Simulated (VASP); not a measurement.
# ZrSc (P-6m2) in VASP: a series of runs, part 2 of 2

VASP 6.6.1.

**3. Single point, r2SCAN, collinear spin**

The input, POSCAR:

```
ZrSc
1.0
    3.2828456728      0.0000000000      0.0000000000
   -1.6414228364      2.8430277493      0.0000000000
    0.0000000000      0.0000000000      5.1550053600
Zr Sc
1 1
Direct
    0.6666666667      0.3333333333      0.0000000000
    0.0000000000      0.0000000000      0.5000000000
```

The input, INCAR.step1:

```
SYSTEM = ZrSc
  PREC = Accurate
  ENCUT = 520
  ISMEAR = -1
  SIGMA = 0.05
  LREAL = .False.
  LASPH = .True.
  NELM = 150
  ISPIN = 2
  MAGMOM = 0.05 0.05
  NUPDOWN = 0.1
  LMAXMIX = 4
  NBANDS = 22
  GGA = PE
  ALGO = Normal
  EDIFF = 1E-4
  LWAVE = .True.
  LCHARG = .False.
```

The input, INCAR.step2:

```
SYSTEM = ZrSc
  PREC = Accurate
  ENCUT = 520
  EDIFF = 1E-6
  ISMEAR = -1
  SIGMA = 0.05
  LREAL = .False.
  LASPH = .True.
  NELM = 150
  ALGO = Normal
  ISIF = 2
  LWAVE = .False.
  LCHARG = .False.
  ISPIN = 2
  MAGMOM = 0.05 0.05
  LORBIT = 11
  NUPDOWN = 0.1
  LMAXMIX = 4
  METAGGA = R2SCAN
  LMIXTAU = .True.
  NBANDS = 22
  ISTART = 1
```

The input, KPOINTS:

```
regular mesh
0
Gamma
  10 10 6
  0 0 0
```

Potentials or basis: VASP PAW PBE potentials, release 64 (Zr_sv, Sc_sv).

Command:

```console
> cat potpaw_PBE.64/Zr_sv/POTCAR potpaw_PBE.64/Sc_sv/POTCAR > POTCAR
> cp INCAR.step1 INCAR
> mpirun -np 1 vasp_std > vasp.out
> cp INCAR.step2 INCAR
> mpirun -np 1 vasp_std > vasp.out
```

OUTCAR:

```text
SYSTEM = ZrSc
   PREC = Accurate
   ENCUT = 520
   EDIFF = 1E-6
   ISMEAR = -1
   LREAL = .False.
   LASPH = .True.
   NELM = 150
   ISIF = 2
   ISPIN = 2
   LORBIT = 11
   NUPDOWN = 0.1
   METAGGA = R2SCAN
   ISTART = 1

 ion  position               nearest neighbor table
   1  0.667  0.333  0.000-   2 3.20   2 3.20   2 3.20   2 3.20   2 3.20   2 3.20
   2  0.000  0.000  0.500-   1 3.20   1 3.20   1 3.20   1 3.20   1 3.20   1 3.20

  LATTYP: Found a hexagonal cell.
 ALAT       =     3.2828456728
 C/A-ratio  =     1.5702856222

  Lattice vectors:

 A1 = (   3.2828456728,   0.0000000000,   0.0000000000)
[... 1414 lines left out ...]

 VOLUME and BASIS-vectors are now :
 -----------------------------------------------------------------------------
  energy-cutoff  :      520.00
  volume of cell :       48.11
      direct lattice vectors                 reciprocal lattice vectors
     3.282845673  0.000000000  0.000000000     0.304613771  0.175868843  0.000000000
    -1.641422836  2.843027749  0.000000000     0.000000000  0.351737685  0.000000000
     0.000000000  0.000000000  5.155005360     0.000000000  0.000000000  0.193986219

 POSITION                                       TOTAL-FORCE (eV/Angst)
 -----------------------------------------------------------------------------------
      1.64142      0.94768      0.00000        -0.000000      0.000000      0.000000
      0.00000      0.00000      2.57750         0.000000      0.000000      0.000000
 -----------------------------------------------------------------------------------
    total drift:                               -0.000000      0.000000      0.000000

  FREE ENERGIE OF THE ION-ELECTRON SYSTEM (eV)
  ---------------------------------------------------
  free  energy   TOTEN  =       -34.1115764987 eV

  energy  without entropy=      -34.0876938873  energy(sigma->0) =      -34.09963519

 total charge

# of ion       s       p       d       tot
------------------------------------------
    1        2.222   5.964   1.538   9.723
    2        2.266   6.126   0.987   9.379
--------------------------------------------------
tot          4.488  12.090   2.525  19.103

 magnetization (x)

# of ion       s       p       d       tot
------------------------------------------
    1       -0.001   0.002   0.001   0.003
    2        0.002   0.006   0.041   0.049
--------------------------------------------------
tot          0.002   0.009   0.041   0.052
```

OSZICAR.step1:

```text
N       E                     dE             d eps       ncg     rms          rms(c)
DAV:   1     0.270009794180E+03    0.27001E+03   -0.11445E+04  4968   0.105E+03
DAV:   2     0.162142491952E+01   -0.26839E+03   -0.26147E+03  4946   0.369E+02
DAV:   3    -0.148365394657E+02   -0.16458E+02   -0.16034E+02  8870   0.894E+01
DAV:   4    -0.158534264195E+02   -0.10169E+01   -0.10072E+01  6776   0.161E+01
DAV:   5    -0.159217413683E+02   -0.68315E-01   -0.68279E-01  7384   0.303E+00    0.109E+01
DAV:   6    -0.150612947358E+02    0.86045E+00   -0.37832E+00  7058   0.191E+01    0.412E+00
DAV:   7    -0.149223701636E+02    0.13892E+00   -0.27117E+00  7324   0.671E+00    0.268E+00
DAV:   8    -0.147750115133E+02    0.14736E+00   -0.69025E-01  7350   0.625E+00    0.864E-01
DAV:   9    -0.147744620881E+02    0.54943E-03   -0.22994E-02  7026   0.155E+00    0.220E-01
DAV:  10    -0.147737554930E+02    0.70660E-03   -0.42711E-03  7244   0.524E-01    0.702E-02
DAV:  11    -0.147737324201E+02    0.23073E-04   -0.99729E-05  4086   0.928E-02
   1 F= -.14773732E+02 E0= -.14760144E+02  d E =-.271765E-01  mag=     0.1000
```

Run time: 3.5 min. Hardware: 1 thread of Intel Xeon Platinum 8124M at 3.00GHz (Skylake/Cascade Lake), shared host; peak memory 0.25 GiB.

What came out:

| Quantity | Value |
| --- | --- |
| Free energy | -34.1116 eV |
| Pressure | -0.2 GPa |
| Net moment | 0.10 μB per cell |
| Site moments | Zr +0.00; Sc +0.05 μB |
| Valence electrons inside the program's atomic spheres | Zr 9.72; Sc 9.38 |

Stress tensor (GPa, compression positive):
```
-0.22  0.00  0.00
 0.00 -0.22  0.00
 0.00  0.00 -0.06
```

Caveat: the PAW data sets were made with another functional, which shifts forces and pressure a little; the total moment is fixed, so each spin has its own Fermi level and the state may be an excited one.

**4. Single point, r2SCAN, collinear spin**

POSCAR is that of step 3.

The input, INCAR.step1:

```
  PREC = Accurate
  ENCUT = 520
  ISMEAR = -1
  SIGMA = 0.05
  LREAL = False
  LASPH = True
  NELM = 150
  ISPIN = 2
  MAGMOM = 0.8 0.8
  NUPDOWN = 1.6
  LMAXMIX = 4
  NBANDS = 22
  GGA = PE
  ALGO = Normal
  EDIFF = 1E-4
  LWAVE = True
  LCHARG = False
```

The input, INCAR.step2:

```
  PREC = Accurate
  ENCUT = 520
  EDIFF = 1E-7
  ISMEAR = -1
  SIGMA = 0.05
  LREAL = False
  LASPH = True
  NELM = 150
  ALGO = Normal
  ISIF = 2
  LWAVE = False
  LCHARG = False
  ISPIN = 2
  MAGMOM = 0.8 0.8
  LORBIT = 11
  NUPDOWN = 1.6
  LMAXMIX = 4
  METAGGA = R2SCAN
  LMIXTAU = True
  NBANDS = 22
  ISTART = 1
```

The input, KPOINTS:

```
Automatic mesh
0
Gamma
  10 10 6
```

Command:

```console
> cat potpaw_PBE.64/Zr_sv/POTCAR potpaw_PBE.64/Sc_sv/POTCAR > POTCAR
> cp INCAR.step1 INCAR
> mpirun -np 1 vasp_std > vasp.out
> cp INCAR.step2 INCAR
> mpirun -np 1 vasp_std > vasp.out
```

It took 4.6 min on 1 thread of Intel Xeon Platinum 8124M at 3.00GHz (Skylake/Cascade Lake), shared host; peak memory 0.25 GiB.

It converged, with:

```
Free energy                                           : -33.9182 eV
Pressure                                              : 0.7 GPa
Net moment                                            : 1.60 μB per cell
Site moments                                          : Zr +0.54; Sc +0.35 μB
Valence electrons inside the program's atomic spheres : Zr 9.74; Sc 9.38
```

Stress tensor (GPa, compression positive):
```
-0.54  0.00  0.00
 0.00 -0.54  0.00
 0.00  0.00  3.04
```

Caveat: the PAW data sets were made with another functional, which shifts forces and pressure a little; the total moment is fixed, so each spin has its own Fermi level and the state may be an excited one.

**5. Single point, r2SCAN, collinear spin**

POSCAR is that of step 4.

The input, INCAR.step1:

```
SYSTEM = ZrSc
ALGO = Normal
EDIFF = 1E-4
ENCUT = 520
GGA = PE
ISMEAR = -1
ISPIN = 2
LASPH = .TRUE.
LCHARG = .FALSE.
LMAXMIX = 4
LREAL = .FALSE.
LWAVE = .TRUE.
MAGMOM = 1 1
NBANDS = 22
NELM = 150
PREC = Accurate
SIGMA = 0.05
```

The input, INCAR.step2:

```
SYSTEM = ZrSc
ALGO = Normal
EDIFF = 1E-7
ENCUT = 520
ISIF = 2
ISMEAR = -1
ISPIN = 2
ISTART = 1
LASPH = .TRUE.
LCHARG = .TRUE.
LELF = .TRUE.
LMAXMIX = 4
LMIXTAU = .TRUE.
LORBIT = 11
LREAL = .FALSE.
LVHAR = .TRUE.
LWAVE = .FALSE.
MAGMOM = 1 1
METAGGA = R2SCAN
NBANDS = 22
NELM = 150
PREC = Accurate
SIGMA = 0.05
```

The input, KPOINTS:

```
k-points
0
G
  10 10 6
  0 0 0
```

Potentials or basis: VASP PAW PBE potentials, release 64 (Zr_sv, Sc_sv).

Command:

```console
> cat potpaw_PBE.64/Zr_sv/POTCAR potpaw_PBE.64/Sc_sv/POTCAR > POTCAR
> cp INCAR.step1 INCAR
> mpirun -np 1 vasp_std > vasp.out
> cp INCAR.step2 INCAR
> mpirun -np 1 vasp_std > vasp.out
```

OUTCAR:

```text
SYSTEM = ZrSc
   EDIFF = 1E-7
   ENCUT = 520
   ISIF = 2
   ISMEAR = -1
   ISPIN = 2
   ISTART = 1
   LASPH = .TRUE.
   LORBIT = 11
   LREAL = .FALSE.
   METAGGA = R2SCAN
   NELM = 150
   PREC = Accurate

 ion  position               nearest neighbor table
   1  0.667  0.333  0.000-   2 3.20   2 3.20   2 3.20   2 3.20   2 3.20   2 3.20
   2  0.000  0.000  0.500-   1 3.20   1 3.20   1 3.20   1 3.20   1 3.20   1 3.20

  LATTYP: Found a hexagonal cell.
 ALAT       =     3.2828456728
 C/A-ratio  =     1.5702856222

  Lattice vectors:

 A1 = (   3.2828456728,   0.0000000000,   0.0000000000)
[... 1416 lines left out ...]

 VOLUME and BASIS-vectors are now :
 -----------------------------------------------------------------------------
  energy-cutoff  :      520.00
  volume of cell :       48.11
      direct lattice vectors                 reciprocal lattice vectors
     3.282845673  0.000000000  0.000000000     0.304613771  0.175868843  0.000000000
    -1.641422836  2.843027749  0.000000000     0.000000000  0.351737685  0.000000000
     0.000000000  0.000000000  5.155005360     0.000000000  0.000000000  0.193986219

 POSITION                                       TOTAL-FORCE (eV/Angst)
 -----------------------------------------------------------------------------------
      1.64142      0.94768      0.00000         0.000000     -0.000000      0.000000
      0.00000      0.00000      2.57750        -0.000000      0.000000      0.000000
 -----------------------------------------------------------------------------------
    total drift:                               -0.000000      0.000000      0.000000

  FREE ENERGIE OF THE ION-ELECTRON SYSTEM (eV)
  ---------------------------------------------------
  free  energy   TOTEN  =       -34.1114169780 eV

  energy  without entropy=      -34.0872030463  energy(sigma->0) =      -34.09931001

 total charge

# of ion       s       p       d       tot
------------------------------------------
    1        2.222   5.964   1.538   9.723
    2        2.266   6.126   0.987   9.379
--------------------------------------------------
tot          4.488  12.090   2.525  19.102

 magnetization (x)

# of ion       s       p       d       tot
------------------------------------------
    1       -0.000  -0.000  -0.000  -0.000
    2       -0.000  -0.000  -0.000  -0.000
--------------------------------------------------
tot         -0.000  -0.000  -0.000  -0.000
```

Run time: 6.4 min. Hardware: 1 thread of Intel Xeon Platinum 8124M at 3.00GHz (Skylake/Cascade Lake), shared host; peak memory 0.26 GiB.

What came out:

- Free energy: -34.1114 eV
- Pressure: -0.2 GPa
- Net moment: 0.00 μB per cell
- Valence electrons inside the program's atomic spheres: Zr 9.72; Sc 9.38

Levels at points of the mesh, in eV from the Fermi level:
Spin up:
| k point | band 9 | band 10 | band 11 | band 12 | band 13 | band 14 | band 15 | band 16 |
| --- | --- | --- | --- | --- | --- | --- | --- | --- |
| (0.00, 0.00, 0.00) | -5.62 | -2.37 | 0.86 | 1.44 | 1.44 | 1.86 | 2.24 | 2.24 |
| (0.50, 0.00, 0.00) | -2.27 | -1.50 | -1.39 | -0.41 | 1.28 | 1.36 | 2.03 | 4.30 |
| (0.00, 0.00, 0.50) | -4.07 | -3.73 | 0.24 | 1.16 | 1.24 | 1.24 | 1.67 | 1.67 |
| (0.50, 0.00, 0.50) | -2.22 | -2.18 | -0.39 | -0.01 | 1.39 | 1.60 | 2.58 | 2.70 |
Spin down:
```csv
k point,band 10,band 11,band 12,band 13,band 14,band 15
"(0.00, 0.00, 0.00)",-2.37,0.86,1.44,1.44,1.86,2.24
"(0.50, 0.00, 0.00)",-1.50,-1.39,-0.41,1.28,1.36,2.03
"(0.00, 0.00, 0.50)",-3.73,0.24,1.16,1.24,1.24,1.67
"(0.50, 0.00, 0.50)",-2.18,-0.39,-0.01,1.39,1.60,2.58
```

Caveat: the PAW data sets were made with another functional, which shifts forces and pressure a little.

**6. Single point, r2SCAN, collinear spin**

POSCAR is that of step 5.

The input, INCAR.step1:

```
SYSTEM = ZrSc
PREC = Accurate ; ENCUT = 550
ISMEAR = -1 ; SIGMA = 0.05
LREAL = .False. ; LASPH = .True.
NELM = 200 ; ISPIN = 2
MAGMOM = 1.2 1.2 ; NUPDOWN = 2.4
LMAXMIX = 4 ; NBANDS = 22
GGA = PE ; ALGO = Normal
EDIFF = 1E-5 ; LWAVE = .True.
LCHARG = .False. ; GGA_COMPAT = .False.
```

The input, INCAR.step2:

```
SYSTEM = ZrSc
PREC = Accurate ; ENCUT = 550
EDIFF = 1E-6 ; ISMEAR = -1
SIGMA = 0.05 ; LREAL = .False.
LASPH = .True. ; NELM = 200
ALGO = Normal ; ISIF = 2
LWAVE = .False. ; LCHARG = .False.
ISPIN = 2 ; MAGMOM = 1.2 1.2
LORBIT = 11 ; NUPDOWN = 2.4
LMAXMIX = 4 ; METAGGA = R2SCAN
LMIXTAU = .True. ; NBANDS = 22
ISTART = 1 ; GGA_COMPAT = .False.
```

The input, KPOINTS:

```
Automatic mesh
0
Gamma
  10 10 6
  0 0 0
```

Potentials or basis: VASP PAW PBE potentials, release 64 (Zr_sv, Sc_sv).

Command:

```console
> cat potpaw_PBE.64/Zr_sv/POTCAR potpaw_PBE.64/Sc_sv/POTCAR > POTCAR
> cp INCAR.step1 INCAR
> mpirun -np 1 vasp_std > vasp.out
> cp INCAR.step2 INCAR
> mpirun -np 1 vasp_std > vasp.out
```

Wall time 6.9 min (1 thread of Intel Xeon Platinum 8375C at 2.90GHz (Ice Lake), shared host); peak memory 0.28 GiB.

Results (log left out):

```
Free energy                                           : -33.6815 eV
Pressure                                              : 2.0 GPa
Net moment                                            : 2.40 μB per cell
Site moments                                          : Zr +0.83; Sc +0.54 μB
Valence electrons inside the program's atomic spheres : Zr 9.75; Sc 9.39
```

Stress tensor (GPa, compression positive):
```
-0.12  0.00  0.00
 0.00 -0.12  0.00
 0.00  0.00  6.30
```

Caveat: the stress differs along the axes, from -0 to 6 GPa; the PAW data sets were made with another functional, which shifts forces and pressure a little; the total moment is fixed, so each spin has its own Fermi level and the state may be an excited one.

**7. The runs side by side**

| fixed moment (μB) | cutoff (eV) | pressure (GPa) | moment (μB) |
| --- | --- | --- | --- |
| - | 520 | -0.2 | 0.00 |
| 0.1 | 520 | -0.2 | 0.10 |
| 1.6 | 520 | 0.7 | 1.60 |
| 2.4 | 550 | 2.0 | 2.40 |

Alike in all rows: task single point; level r2SCAN; potentials or basis VASP PAW PBE potentials, release 64 (Zr_sv, Sc_sv); spin collinear; cell as given; k mesh 10 × 10 × 6; smearing fermi-dirac 0.05 eV.

Caveats: the PAW data sets were made with another functional, which shifts forces and pressure a little; the total moment is fixed, so each spin has its own Fermi level and the state may be an excited one (at least some runs); the stress differs along the axes, from -0 to 6 GPa (at least some runs).

Absolute energies hang on the potentials; compare differences alone.
